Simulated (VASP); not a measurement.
# GaAg3 (Pm-3m) in VASP: notebook, part 2 of 2

VASP 6.6.1. Earlier steps stand in the parts before.

**3. Single point, BLYP**

INCAR reads:

```
PREC = Accurate ; ENCUT = 520
EDIFF = 1E-6 ; ISMEAR = -1
SIGMA = 0.1 ; LREAL = False
LASPH = True ; NELM = 100
ALGO = Normal ; ISIF = 2
LWAVE = False ; LCHARG = False
GGA = B5 ; ALDAX = 1.0
AGGAX = 1.0 ; AGGAC = 1.0
ALDAC = 0.0 ; NBANDS = 31
```

KPOINTS reads:

```
regular mesh
0
Gamma
  6 6 6
```

POSCAR reads:

```
GaAg3
1.0
    4.0812950000      0.0000000000      0.0000000000
    0.0000000000      4.0812950000      0.0000000000
    0.0000000000      0.0000000000      4.0812950000
Ga Ag
1 3
Direct
    0.0000000000      0.0000000000      0.0000000000
    0.5000000000      0.0000000000      0.5000000000
    0.0000000000      0.5000000000      0.5000000000
    0.5000000000      0.5000000000      0.0000000000
```

Potentials or basis: VASP PAW PBE potentials, release 64 (Ga_d, Ag).

Launch:

```bash
$ cat potpaw_PBE.64/Ga_d/POTCAR potpaw_PBE.64/Ag/POTCAR > POTCAR
$ mpirun -np 1 vasp_std > vasp.out
```

OUTCAR:

```text
PREC = Accurate
   ENCUT = 520
   EDIFF = 1E-6
   ISMEAR = -1
   LREAL = False
   LASPH = True
   NELM = 100
   ISIF = 2
   GGA = B5

 ion  position               nearest neighbor table
   1  0.000  0.000  0.000-   2 2.89   3 2.89   4 2.89   2 2.89   3 2.89   3 2.89   4 2.89   3 2.89
                             2 2.89   4 2.89   2 2.89   4 2.89
   2  0.500  0.000  0.500-   1 2.89   3 2.89   4 2.89   1 2.89   4 2.89   3 2.89   4 2.89   4 2.89
                             1 2.89   3 2.89   1 2.89   3 2.89
   3  0.000  0.500  0.500-   1 2.89   2 2.89   4 2.89   1 2.89   4 2.89   1 2.89   2 2.89   1 2.89
                             2 2.89   4 2.89   4 2.89   2 2.89
   4  0.500  0.500  0.000-   1 2.89   2 2.89   3 2.89   2 2.89   3 2.89   1 2.89   2 2.89   2 2.89
                             1 2.89   3 2.89   3 2.89   1 2.89

  LATTYP: Found a simple cubic cell.
 ALAT       =     4.0812950000

  Lattice vectors:

 A1 = (   4.0812950000,   0.0000000000,   0.0000000000)
 A2 = (   0.0000000000,   4.0812950000,   0.0000000000)
 A3 = (   0.0000000000,   0.0000000000,   4.0812950000)

Analysis of symmetry for initial positions (statically):
=====================================================================
 Subroutine PRICEL returns:
 Original cell was already a primitive cell.

 Routine SETGRP: Setting up the symmetry group for a
 simple cubic supercell.

 Subroutine GETGRP returns: Found 48 space group operations
 (whereof 48 operations were pure point group operations)
 out of a pool of 48 trial point group operations.

The static configuration has the point symmetry O_h .

Analysis of symmetry for dynamics (positions and initial velocities):
=====================================================================
 Subroutine PRICEL returns:
 Original cell was already a primitive cell.

 Routine SETGRP: Setting up the symmetry group for a
 simple cubic supercell.

 Subroutine GETGRP returns: Found 48 space group operations
 (whereof 48 operations were pure point group operations)
 out of a pool of 48 trial point group operations.

The dynamic configuration has the point symmetry O_h .

 Subroutine INISYM returns: Found 48 space group operations
 (whereof 48 operations are pure point group operations),
 and found     1 'primitive' translations

----------------------------------------------------------------------------------------

                                     Primitive cell

  volume of cell :      67.9820

  direct lattice vectors                    reciprocal lattice vectors
     4.081295000  0.000000000  0.000000000     0.245020269  0.000000000  0.000000000
     0.000000000  4.081295000  0.000000000     0.000000000  0.245020269  0.000000000
     0.000000000  0.000000000  4.081295000     0.000000000  0.000000000  0.245020269

  length of vectors
     4.081295000  4.081295000  4.081295000     0.245020269  0.245020269  0.245020269

  position of ions in fractional coordinates (direct lattice)
     0.000000000  0.000000000  0.000000000
     0.500000000  0.000000000  0.500000000
     0.000000000  0.500000000  0.500000000
     0.500000000  0.500000000  0.000000000

  ion indices of the primitive-cell ions
   primitive index   ion index
                 1           1
                 2           2
[... 24 lines left out ...]
 Subroutine IBZKPT returns following result:
 ===========================================

 Found     20 irreducible k-points:

 Following reciprocal coordinates:
            Coordinates               Weight
  0.000000  0.000000  0.000000      1.000000
  0.166667  0.000000  0.000000      6.000000
  0.333333  0.000000  0.000000      6.000000
  0.500000  0.000000  0.000000      3.000000
  0.166667  0.166667  0.000000     12.000000
  0.333333  0.166667  0.000000     24.000000
[... 12 lines left out ...]
  0.500000  0.500000  0.333333      6.000000
  0.500000  0.500000  0.500000      1.000000
   k-points           NKPTS =     20   k-points in BZ     NKDIM =     20   number of bands    NBANDS=     31
   number of dos      NEDOS =    301   number of ions     NIONS =      4
   total plane-waves  NPLWV =  27000
   dimension x,y,z NGX =    30 NGY =   30 NGZ =   30
   dimension x,y,z NGXF=    60 NGYF=   60 NGZF=   60
   ions per type =               1   3
   NGX,Y,Z   is equivalent  to a cutoff of  12.22, 12.22, 12.22 a.u.
   NGXF,Y,Z  is equivalent  to a cutoff of  24.44, 24.44, 24.44 a.u.
 SYSTEM =  unknown system
   PREC   = accura    normal or accurate (medium, high low for compatibility)
   ISTART =      0    job   : 0-new  1-cont  2-samecut
   ICHARG =      2    charge: 1-file 2-atom 10-const
   ISPIN  =      1    spin polarized calculation?
   LNONCOLLINEAR =      F non collinear calculations
   LSORBIT =      F    spin-orbit coupling
   LASPH  =      T    aspherical Exc in radial PAW
   ENCUT  =  520.0 eV  38.22 Ry    6.18 a.u.   7.59  7.59  7.59*2*pi/ulx,y,z
   NELM   =    100;   NELMIN=  2; NELMDL= -5     # of ELM steps
   EDIFF  = 0.1E-05   stopping-criterion for ELM
   LREAL  =      F    real-space projection
   EDIFFG = 0.1E-04   stopping-criterion for IOM
   NSW    =      0    number of steps for IOM
   IBRION =     -1    ionic relax: 0-MD 1-quasi-New 2-CG
   NFREE  =      0    steps in history (QN), initial steepest desc. (CG)
   ISIF   =      2    stress and relaxation
   ISYM   =      2    0-nonsym 1-usesym 2-fastsym
   POTIM  = 0.5000    time-step for ionic-motion
   TEBEG  =    0.0;   TEEND  =   0.0 temperature during run
   PSTRESS=    0.0 pullay stress
   NELECT =      46.0000    total number of electrons
   NUPDOWN=      -1.0000    fix difference up-down
   EMIN   =  10.00;   EMAX   =-10.00  energy-range for DOS
   EFERMI =   0.00;   METHOD = LEGACY
   ISMEAR =    -1;   SIGMA  =   0.10  broadening in eV -4-tet -1-fermi 0-gaus
   EFERMI_NEDOS =   21; number of points for ismear=-14 and -15
   IALGO  =     38    algorithm
   IMIX   =      4    mixing-type and parameters
     AMIX     =   0.40;   BMIX     =  1.00
     AMIX_MAG =   1.60;   BMIX_MAG =  1.00
  volume/ion in A,a.u.               =      17.00       114.69
  Fermi-wavevector in a.u.,A,eV,Ry     =   1.437241  2.715991 28.105015  2.065660
  Thomas-Fermi vector in A             =   2.556340
   LORBIT       =      0    0 simple, 1 ext, 2 COOP (PROOUT), +10 PAW based schemes
   GGA     = B5    functional components
   LHFCALC =     F    Hartree Fock is set to
   AEXX    =    0.0000 exact exchange contribution
   IVDW    =     0    specifies the selected vdW correction
   LEPSILON=     F    determine dielectric tensor
   LRPA    =     F    only Hartree local field effects (RPA)
 non-spin polarized calculation
  energy-cutoff  :      520.00
  volume of cell :       67.98
 maximum number of plane-waves:      1856
   NGX = 15   NGY = 15   NGZ = 15

 number of electron      46.0000025 magnetization

 Free energy of the ion-electron system (eV)
  ---------------------------------------------------
  ext. energy  EPLUGINS =         0.00000000
  ---------------------------------------------------
  free energy    TOTEN  =        -8.03310242 eV

  energy without entropy =       -7.96368258  energy(sigma->0) =       -7.99839250

 E-fermi :   8.7756     XC(G=0): -11.5008

 val. band max:        8.6661389545   @ k =   0.5000   0.3333   0.0000
 cond. band min:       8.7882148979   @ k =   0.3333   0.1667   0.0000
 fundamental gap:      0.1220759434
 Fermi energy:         8.7756289980

 k-point     1 :       0.0000    0.0000    0.0000
  band No.  band energies     occupation
      1      -6.4652      2.00000
      2      -6.4652      2.00000
      3      -6.4563      2.00000
      4      -6.4563      2.00000
      5      -6.4563      2.00000
      6      -0.7459      2.00000
[... 669 lines left out ...]
     30      21.6373      0.00000
     31      21.6373      0.00000

------------------------ aborting loop because EDIFF is reached ----------------------------------------

  FORCE on cell =-STRESS in cart. coord.  units (eV):
  Direction    XX          YY          ZZ          XY          YZ          ZX
  --------------------------------------------------------------------------------------
  -------------------------------------------------------------------------------------
  Total        4.4162956      4.4162956      4.4162956     -0.0000000      0.0000000     -0.0000000
  in kB      104.0817907    104.0817907    104.0817907     -0.0000000      0.0000000     -0.0000000
  external PRESSURE =     104.0817907 kB  Pullay stress =       0.0000000 kB

 VOLUME and BASIS-vectors are now :
 -----------------------------------------------------------------------------
  energy-cutoff  :      520.00
  volume of cell :       67.98
      direct lattice vectors                 reciprocal lattice vectors
     4.081295000  0.000000000  0.000000000     0.245020269  0.000000000  0.000000000
     0.000000000  4.081295000  0.000000000     0.000000000  0.245020269  0.000000000
     0.000000000  0.000000000  4.081295000     0.000000000  0.000000000  0.245020269

 POSITION                                       TOTAL-FORCE (eV/Angst)
 -----------------------------------------------------------------------------------
      0.00000      0.00000      0.00000         0.000000      0.000000      0.000000
      2.04065      0.00000      2.04065         0.000000      0.000000      0.000000
      0.00000      2.04065      2.04065         0.000000      0.000000      0.000000
      2.04065      2.04065      0.00000         0.000000      0.000000      0.000000
 -----------------------------------------------------------------------------------
    total drift:                                0.000000      0.000000     -0.000000

  FREE ENERGIE OF THE ION-ELECTRON SYSTEM (eV)
  ---------------------------------------------------
  free  energy   TOTEN  =        -8.0331024226 eV

  energy  without entropy=       -7.9636825751  energy(sigma->0) =       -7.99839250
```

OSZICAR:

```text
N       E                     dE             d eps       ncg     rms          rms(c)
DAV:   1     0.358812881849E+03    0.35881E+03   -0.22952E+04  1388   0.214E+03
DAV:   2     0.170865293559E+02   -0.34173E+03   -0.32046E+03  1282   0.477E+02
DAV:   3    -0.859745992781E+01   -0.25684E+02   -0.25252E+02  1429   0.109E+02
DAV:   4    -0.912940256036E+01   -0.53194E+00   -0.53167E+00  1380   0.157E+01
DAV:   5    -0.913935954481E+01   -0.99570E-02   -0.99566E-02  1469   0.211E+00    0.945E+00
DAV:   6    -0.808328121250E+01    0.10561E+01   -0.35552E+00  1338   0.153E+01    0.603E+00
DAV:   7    -0.804927885679E+01    0.34002E-01   -0.83686E-02  1424   0.296E+00    0.336E+00
DAV:   8    -0.803344154266E+01    0.15837E-01   -0.80423E-03  1817   0.772E-01    0.148E-01
DAV:   9    -0.803309444683E+01    0.34710E-03   -0.18461E-03  1581   0.545E-01    0.354E-02
DAV:  10    -0.803309343217E+01    0.10147E-05   -0.13746E-04  1521   0.134E-01    0.142E-02
DAV:  11    -0.803310145154E+01   -0.80194E-05   -0.98211E-06  1487   0.251E-02    0.358E-03
DAV:  12    -0.803310242255E+01   -0.97101E-06   -0.88712E-07   966   0.725E-03
   1 F= -.80331024E+01 E0= -.79983925E+01  d E =-.694198E-01
```

stdout:

```text
POSCAR found type information on POSCAR GaAg
 POSCAR found :  2 types and       4 ions
 scaLAPACK will be used
 -----------------------------------------------------------------------------
|                                                                             |
|                                                                             |
|     You enforced a specific xc type in the INCAR file but a different       |
|     I HOPE YOU KNOW WHAT YOU ARE DOING!                                     |
|                                                                             |
 -----------------------------------------------------------------------------

 LDA part: xc-table for (Slater(with rela. corr.)+VWN5), standard interpolation
 POSCAR, INCAR and KPOINTS ok, starting setup
 FFT: planning ... GRIDC
 FFT: planning ... GRID_SOFT
 FFT: planning ... GRID
 WAVECAR not read
 entering main loop
```

Wall time 1.8 min (1 thread of AMD EPYC 7R13, shared host); peak memory 0.16 GiB.

Results:

```
Free energy            : -8.0331 eV
Pressure               : 10.4 GPa
Band gap on the k mesh : zero (bands 23 and 24 overlap by 4.01 eV)
```

Levels at points of the mesh, in eV from the Fermi level:
| k point | band 19 | band 20 | band 21 | band 22 | band 23 | band 24 | band 25 | band 26 | band 27 | band 28 |
| --- | --- | --- | --- | --- | --- | --- | --- | --- | --- | --- |
| (0.00, 0.00, 0.00) | -3.24 | -3.24 | -3.24 | -0.19 | -0.19 | -0.19 | 1.78 | 5.12 | 5.12 | 7.80 |
| (0.50, 0.00, 0.00) | -4.42 | -4.28 | -3.89 | -3.24 | 2.40 | 3.04 | 3.04 | 4.57 | 4.57 | 6.02 |
| (0.50, 0.50, 0.00) | -4.28 | -4.25 | -3.39 | -2.53 | -1.54 | -1.54 | 4.92 | 4.93 | 7.21 | 7.21 |
| (0.50, 0.50, 0.50) | -3.47 | -3.47 | -2.16 | -2.16 | -2.16 | -1.36 | -0.56 | 2.20 | 2.20 | 2.20 |

Caveat: the cell stands under pressure; the PAW data sets were made with another functional, which shifts forces and pressure a little.

**4. Single point, LDA**

INCAR reads:

```
PREC = Accurate
ENCUT = 520
EDIFF = 1E-7
ISMEAR = -1
SIGMA = 0.1
LREAL = F
LASPH = T
NELM = 100
ALGO = Normal
ISIF = 2
LWAVE = F
LCHARG = T
LELF = T
LVHAR = T
NBANDS = 31
```

KPOINTS reads:

```
Automatic mesh
0
Gamma
  6 6 6
```

POSCAR is that of step 3.

Potentials or basis: VASP PAW LDA potentials, release 64 (Ga_d, Ag).

Launch:

```bash
$ cat potpaw_LDA.64/Ga_d/POTCAR potpaw_LDA.64/Ag/POTCAR > POTCAR
$ mpirun -np 1 vasp_std > vasp.out
```

It took 71 s on 1 thread of AMD EPYC 7R13, shared host; peak memory 0.14 GiB.

Results (log left out):

```yaml
Free_energy: -14.9257 eV
Pressure: -7.5 GPa
Band_gap_on_the_k_mesh: zero (bands 23 and 24 overlap by 4.04 eV)
```

Levels at points of the mesh, in eV from the Fermi level:
| k point | band 19 | band 20 | band 21 | band 22 | band 23 | band 24 | band 25 | band 26 | band 27 | band 28 |
| --- | --- | --- | --- | --- | --- | --- | --- | --- | --- | --- |
| (0.00, 0.00, 0.00) | -3.08 | -3.08 | -3.08 | -0.27 | -0.27 | -0.27 | 1.91 | 5.09 | 5.09 | 7.77 |
| (0.50, 0.00, 0.00) | -4.28 | -4.13 | -3.72 | -3.08 | 2.47 | 3.05 | 3.05 | 4.47 | 4.47 | 5.85 |
| (0.50, 0.50, 0.00) | -4.14 | -4.10 | -3.27 | -2.59 | -1.48 | -1.48 | 4.85 | 4.97 | 7.12 | 7.12 |
| (0.50, 0.50, 0.50) | -3.31 | -3.31 | -2.28 | -2.28 | -2.28 | -1.19 | -0.72 | 2.23 | 2.23 | 2.23 |

Caveat: the cell stands under tension.

**5. Summary**

```csv
level,potentials or basis,gap on the mesh (eV),pressure (GPa)
PBEsol,"VASP PAW PBE potentials, release 64 (Ga_d, Ag)",none,-3.8
BLYP,"VASP PAW PBE potentials, release 64 (Ga_d, Ag)",none,10.4
LDA,"VASP PAW LDA potentials, release 64 (Ga_d, Ag)",none,-7.5
```

Alike in all rows: task single point; no spin polarisation; cell as given; k mesh 6 × 6 × 6; cutoff (eV) 520; smearing fermi-dirac 0.1 eV.

Caveats: the cell stands under tension (at least some runs); the PAW data sets were made with another functional, which shifts forces and pressure a little (at least some runs); the cell stands under pressure (at least some runs).

Total energies depend on the potentials used, so only differences within one code and one set of settings carry meaning.
